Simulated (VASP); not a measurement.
# CaBe2Ge2 (P4/nmm) in VASP: single point with r2SCAN

Aim: the single point of CaBe2Ge2 with r2SCAN.

Everything below comes from runs of VASP 6.6.1. Logs are shortened: lines on timing, memory, paths and dates and some standing lists are left out, and cuts for length are marked.

## 1. The cell of the first run

Symmetry: P4/nmm, No. 129, tetragonal system. Conventional cell: a = 4.015 Å, b = 4.015 Å, c = 9.828 Å, α = 90.00°, β = 90.00°, γ = 90.00°. Within 3.1 Å of Ge (site symmetry 4mm) lie 5 Be at 2.29 to 2.39 Å and 4 Ca at 3.05 Å. Ge (site symmetry -4m2) has 4 Be at 2.40 Å and 4 Ge at 2.84 Å and 4 Ca at 3.20 Å within 3.3 Å. Within 4.1 Å of Ca (site symmetry 4mm) lie 9 Ge at 3.05 to 3.72 Å and 9 Be at 3.07 to 3.82 Å and 4 Ca at 4.02 Å. Be (site symmetry 4mm) has 5 Ge at 2.29 to 2.40 Å and 4 Ca at 3.07 Å within 3.1 Å. Within 3.2 Å of Be (site symmetry -4m2) lie 4 Ge at 2.39 Å and 4 Be at 2.84 Å and 4 Ca at 3.14 Å.

## 2. Single point, r2SCAN

File POSCAR:

```
CaBe2Ge2
1.0
    4.0154089225      0.0000000000      0.0000000000
    0.0000000000      4.0154089225      0.0000000000
    0.0000000000      0.0000000000      9.8283637286
Ge Ca Be
4 2 4
Direct
    0.2500000000      0.2500000000      0.3672929190
    0.7500000000      0.7500000000      0.6327070810
    0.7500000000      0.2500000000      0.0000000000
    0.2500000000      0.7500000000      0.0000000000
    0.2500000000      0.2500000000      0.7462591377
    0.7500000000      0.7500000000      0.2537408623
    0.2500000000      0.2500000000      0.1345870819
    0.7500000000      0.7500000000      0.8654129181
    0.7500000000      0.2500000000      0.5000000000
    0.2500000000      0.7500000000      0.5000000000
```

File INCAR.step1:

```
SYSTEM = CaBe2Ge2
ALGO     = Normal         ! electronic algorithm
EDIFF    = 1E-5           ! SCF threshold, eV
ENCUT    = 660            ! plane-wave cutoff, eV
GGA      = PE             ! functional
GGA_COMPAT= .False.      
ISMEAR   = 0              ! smearing method
LASPH    = .True.         ! aspherical terms in the spheres
LCHARG   = .False.        ! write CHGCAR
LREAL    = .False.        ! projectors in reciprocal space
LWAVE    = .True.         ! write WAVECAR
NBANDS   = 53             ! bands
NELM     = 120            ! most SCF steps
PREC     = Accurate       ! precision mode
SIGMA    = 0.1202         ! smearing width, eV
```

File INCAR.step2:

```
SYSTEM = CaBe2Ge2
ALGO     = Normal         ! electronic algorithm
EDIFF    = 1E-6           ! SCF threshold, eV
ENCUT    = 660            ! plane-wave cutoff, eV
GGA_COMPAT= .False.      
ISIF     = 2              ! what is computed and relaxed
ISMEAR   = 0              ! smearing method
ISTART   = 1            
LASPH    = .True.         ! aspherical terms in the spheres
LCHARG   = .False.        ! write CHGCAR
LMIXTAU  = .True.       
LREAL    = .False.        ! projectors in reciprocal space
LWAVE    = .False.        ! write WAVECAR
METAGGA  = R2SCAN         ! meta-GGA
NBANDS   = 53             ! bands
NELM     = 120            ! most SCF steps
PREC     = Accurate       ! precision mode
SIGMA    = 0.1202         ! smearing width, eV
```

File KPOINTS:

```
k-points
0
Gamma
  8 8 3
  0 0 0
```

Potentials or basis: VASP PAW PBE potentials, release 64 (Ge_d, Ca_sv, Be).

The run is started by

```
cat potpaw_PBE.64/Ge_d/POTCAR potpaw_PBE.64/Ca_sv/POTCAR potpaw_PBE.64/Be/POTCAR > POTCAR
cp INCAR.step1 INCAR
mpirun -np 1 vasp_std > vasp.out
cp INCAR.step2 INCAR
mpirun -np 1 vasp_std > vasp.out
```

OUTCAR:

```text
SYSTEM = CaBe2Ge2
   EDIFF = 1E-6
   ENCUT = 660
   ISIF = 2
   ISMEAR = 0
   ISTART = 1
   LASPH = .True.
   LREAL = .False.
   METAGGA = R2SCAN
   NELM = 120
   PREC = Accurate

 ion  position               nearest neighbor table
   1  0.250  0.250  0.367-   7 2.29   9 2.39  10 2.39  10 2.39   9 2.39
   2  0.750  0.750  0.633-   8 2.29   9 2.39  10 2.39   9 2.39  10 2.39
   3  0.750  0.250  0.000-   7 2.40   8 2.40   8 2.40   7 2.40   4 2.84   4 2.84   4 2.84   4 2.84

   4  0.250  0.750  0.000-   7 2.40   8 2.40   7 2.40   8 2.40   3 2.84   3 2.84   3 2.84   3 2.84

   5  0.250  0.250  0.746-
   6  0.750  0.750  0.254-
   7  0.250  0.250  0.135-   1 2.29   3 2.40   4 2.40   4 2.40   3 2.40
   8  0.750  0.750  0.865-   2 2.29   3 2.40   4 2.40   3 2.40   4 2.40
   9  0.750  0.250  0.500-   1 2.39   2 2.39   2 2.39   1 2.39
  10  0.250  0.750  0.500-   1 2.39   2 2.39   1 2.39   2 2.39

  LATTYP: Found a simple tetragonal cell.
 ALAT       =     4.0154089225
 C/A-ratio  =     2.4476619737

  Lattice vectors:

 A1 = (   4.0154089225,   0.0000000000,   0.0000000000)
 A2 = (   0.0000000000,   4.0154089225,   0.0000000000)
 A3 = (   0.0000000000,   0.0000000000,   9.8283637286)

Analysis of symmetry for initial positions (statically):
=====================================================================
 Subroutine PRICEL returns:
 Original cell was already a primitive cell.

 Routine SETGRP: Setting up the symmetry group for a
 simple tetragonal supercell.

 Subroutine GETGRP returns: Found 16 space group operations
 (whereof  4 operations were pure point group operations)
 out of a pool of 16 trial point group operations.

The static configuration has the point symmetry C_2h.
 The point group associated with its full space group is D_4h.

Analysis of symmetry for dynamics (positions and initial velocities):
=====================================================================
 Subroutine PRICEL returns:
 Original cell was already a primitive cell.

 Routine SETGRP: Setting up the symmetry group for a
 simple tetragonal supercell.

 Subroutine GETGRP returns: Found 16 space group operations
 (whereof  4 operations were pure point group operations)
 out of a pool of 16 trial point group operations.

The dynamic configuration has the point symmetry C_2h.
 The point group associated with its full space group is D_4h.

 Subroutine INISYM returns: Found 16 space group operations
 (whereof  4 operations are pure point group operations),
 and found     1 'primitive' translations

[... 119 lines left out ...]
   TEBEG  =    0.0;   TEEND  =   0.0 temperature during run
   PSTRESS=    0.0 pullay stress
   NELECT =      84.0000    total number of electrons
   NUPDOWN=      -1.0000    fix difference up-down
   EMIN   =  10.00;   EMAX   =-10.00  energy-range for DOS
   EFERMI =   0.00;   METHOD = LEGACY
   ISMEAR =     0;   SIGMA  =   0.12  broadening in eV -4-tet -1-fermi 0-gaus
   EFERMI_NEDOS =   21; number of points for ismear=-14 and -15
   IALGO  =     38    algorithm
   IMIX   =      4    mixing-type and parameters
     AMIX     =   0.40;   BMIX     =  1.00
     AMIX_MAG =   1.60;   BMIX_MAG =  1.00
  volume/ion in A,a.u.               =      15.85       106.94
  Fermi-wavevector in a.u.,A,eV,Ry     =   1.324914  2.503724 23.883625  1.755397
  Thomas-Fermi vector in A             =   2.454413
   LORBIT       =      0    0 simple, 1 ext, 2 COOP (PROOUT), +10 PAW based schemes
   METAGGA = R2SCAN    functional components
   LHFCALC =     F    Hartree Fock is set to
   AEXX    =    0.0000 exact exchange contribution
   IVDW    =     0    specifies the selected vdW correction
   LEPSILON=     F    determine dielectric tensor
   LRPA    =     F    only Hartree local field effects (RPA)
 non-spin polarized calculation
 Gauss-broadening in eV      SIGMA  =   0.12
  energy-cutoff  :      660.00
  volume of cell :      158.47
 maximum number of plane-waves:      6128
 NGX is ok and might be reduce to    36
   NGX = 17   NGY = 17   NGZ = 41

 number of electron      83.9999973 magnetization

 Free energy of the ion-electron system (eV)
  ---------------------------------------------------
  ext. energy  EPLUGINS =         0.00000000
  ---------------------------------------------------
  free energy    TOTEN  =       -89.96303007 eV

  energy without entropy =      -89.95124688  energy(sigma->0) =      -89.95713847

 E-fermi :   5.9045     XC(G=0): -11.2970

 val. band max:        5.7775020268   @ k =   0.0000   0.0000   0.0000
 cond. band min:       5.9155014397   @ k =   0.3750   0.0000   0.3333
 fundamental gap:      0.1379994129
 Fermi energy:         5.9044629011

 k-point     1 :       0.0000    0.0000    0.0000
  band No.  band energies     occupation
      1     -36.7954      2.00000
      2     -36.7953      2.00000
      3     -19.4926      2.00000
      4     -19.4530      2.00000
      5     -19.3323      2.00000
      6     -19.3323      2.00000
[... 1333 lines left out ...]
     52      10.2971      0.00000
     53      10.7149      0.00000

 [... further k-points ...]

------------------------ aborting loop because EDIFF is reached ----------------------------------------

  FORCE on cell =-STRESS in cart. coord.  units (eV):
  Direction    XX          YY          ZZ          XY          YZ          ZX
  --------------------------------------------------------------------------------------
  -------------------------------------------------------------------------------------
  Total        0.1643287      0.1643287      0.1966835      0.0000000     -0.0000000      0.0000000
  in kB        1.6614344      1.6614344      1.9885551      0.0000000     -0.0000000      0.0000000
  external PRESSURE =       1.7704747 kB  Pullay stress =       0.0000000 kB

 VOLUME and BASIS-vectors are now :
 -----------------------------------------------------------------------------
  energy-cutoff  :      660.00
  volume of cell :      158.47
      direct lattice vectors                 reciprocal lattice vectors
     4.015408922  0.000000000  0.000000000     0.249040638  0.000000000  0.000000000
     0.000000000  4.015408922  0.000000000     0.000000000  0.249040638  0.000000000
     0.000000000  0.000000000  9.828363729     0.000000000  0.000000000  0.101746336

 POSITION                                       TOTAL-FORCE (eV/Angst)
 -----------------------------------------------------------------------------------
      1.00385      1.00385      3.60989        -0.000000     -0.000000      0.033437
      3.01156      3.01156      6.21848         0.000000      0.000000     -0.033437
      3.01156      1.00385      0.00000        -0.000000      0.000000     -0.000000
      1.00385      3.01156      0.00000         0.000000     -0.000000     -0.000000
      1.00385      1.00385      7.33451        -0.000000     -0.000000      0.000905
      3.01156      3.01156      2.49386        -0.000000     -0.000000     -0.000905
      1.00385      1.00385      1.32277        -0.000000     -0.000000     -0.008448
      3.01156      3.01156      8.50559        -0.000000     -0.000000      0.008448
      3.01156      1.00385      4.91418        -0.000000     -0.000000      0.000000
      1.00385      3.01156      4.91418         0.000000     -0.000000      0.000000
 -----------------------------------------------------------------------------------
    total drift:                                0.000000      0.000000      0.000000

  FREE ENERGIE OF THE ION-ELECTRON SYSTEM (eV)
  ---------------------------------------------------
  free  energy   TOTEN  =       -89.9630300710 eV

  energy  without entropy=      -89.9512468777  energy(sigma->0) =      -89.95713847
```

Run time: 8.2 min. Hardware: 1 thread of Intel Xeon 6975P-C (Granite Rapids), shared host; peak memory 0.55 GiB.

Results:

| Property | Result |
| --- | --- |
| Free energy | -89.9630 eV |
| Pressure | 0.2 GPa |
| Largest force | 0.033 eV/Å |
| Band gap on the k mesh | zero (bands 42 and 43 overlap by 0.65 eV) |

Forces on the atoms (eV/Å):
```
Ge   0.000  0.000  0.033
Ge   0.000  0.000 -0.033
Ge   0.000  0.000  0.000
Ge   0.000  0.000  0.000
Ca   0.000  0.000  0.001
Ca   0.000  0.000 -0.001
Be   0.000  0.000 -0.008
Be   0.000  0.000  0.008
Be   0.000  0.000  0.000
Be   0.000  0.000  0.000
```

Levels at points of the mesh, in eV from the Fermi level:
```csv
k point,band 39,band 40,band 41,band 42,band 43,band 44,band 45,band 46
"(0.00, 0.00, 0.00)",-0.61,-0.13,0.24,0.24,0.53,0.63,1.52,1.78
"(0.50, 0.00, 0.00)",-1.87,-1.87,-0.88,-0.88,0.12,0.12,2.07,2.07
"(0.50, 0.50, 0.00)",-3.45,-3.45,-2.44,-2.44,2.17,2.17,2.59,2.59
```

Caveat: the PAW data sets were made with another functional, which shifts forces and pressure a little.

The gap in the log of VASP goes by the Fermi energy; the results here count the filled bands.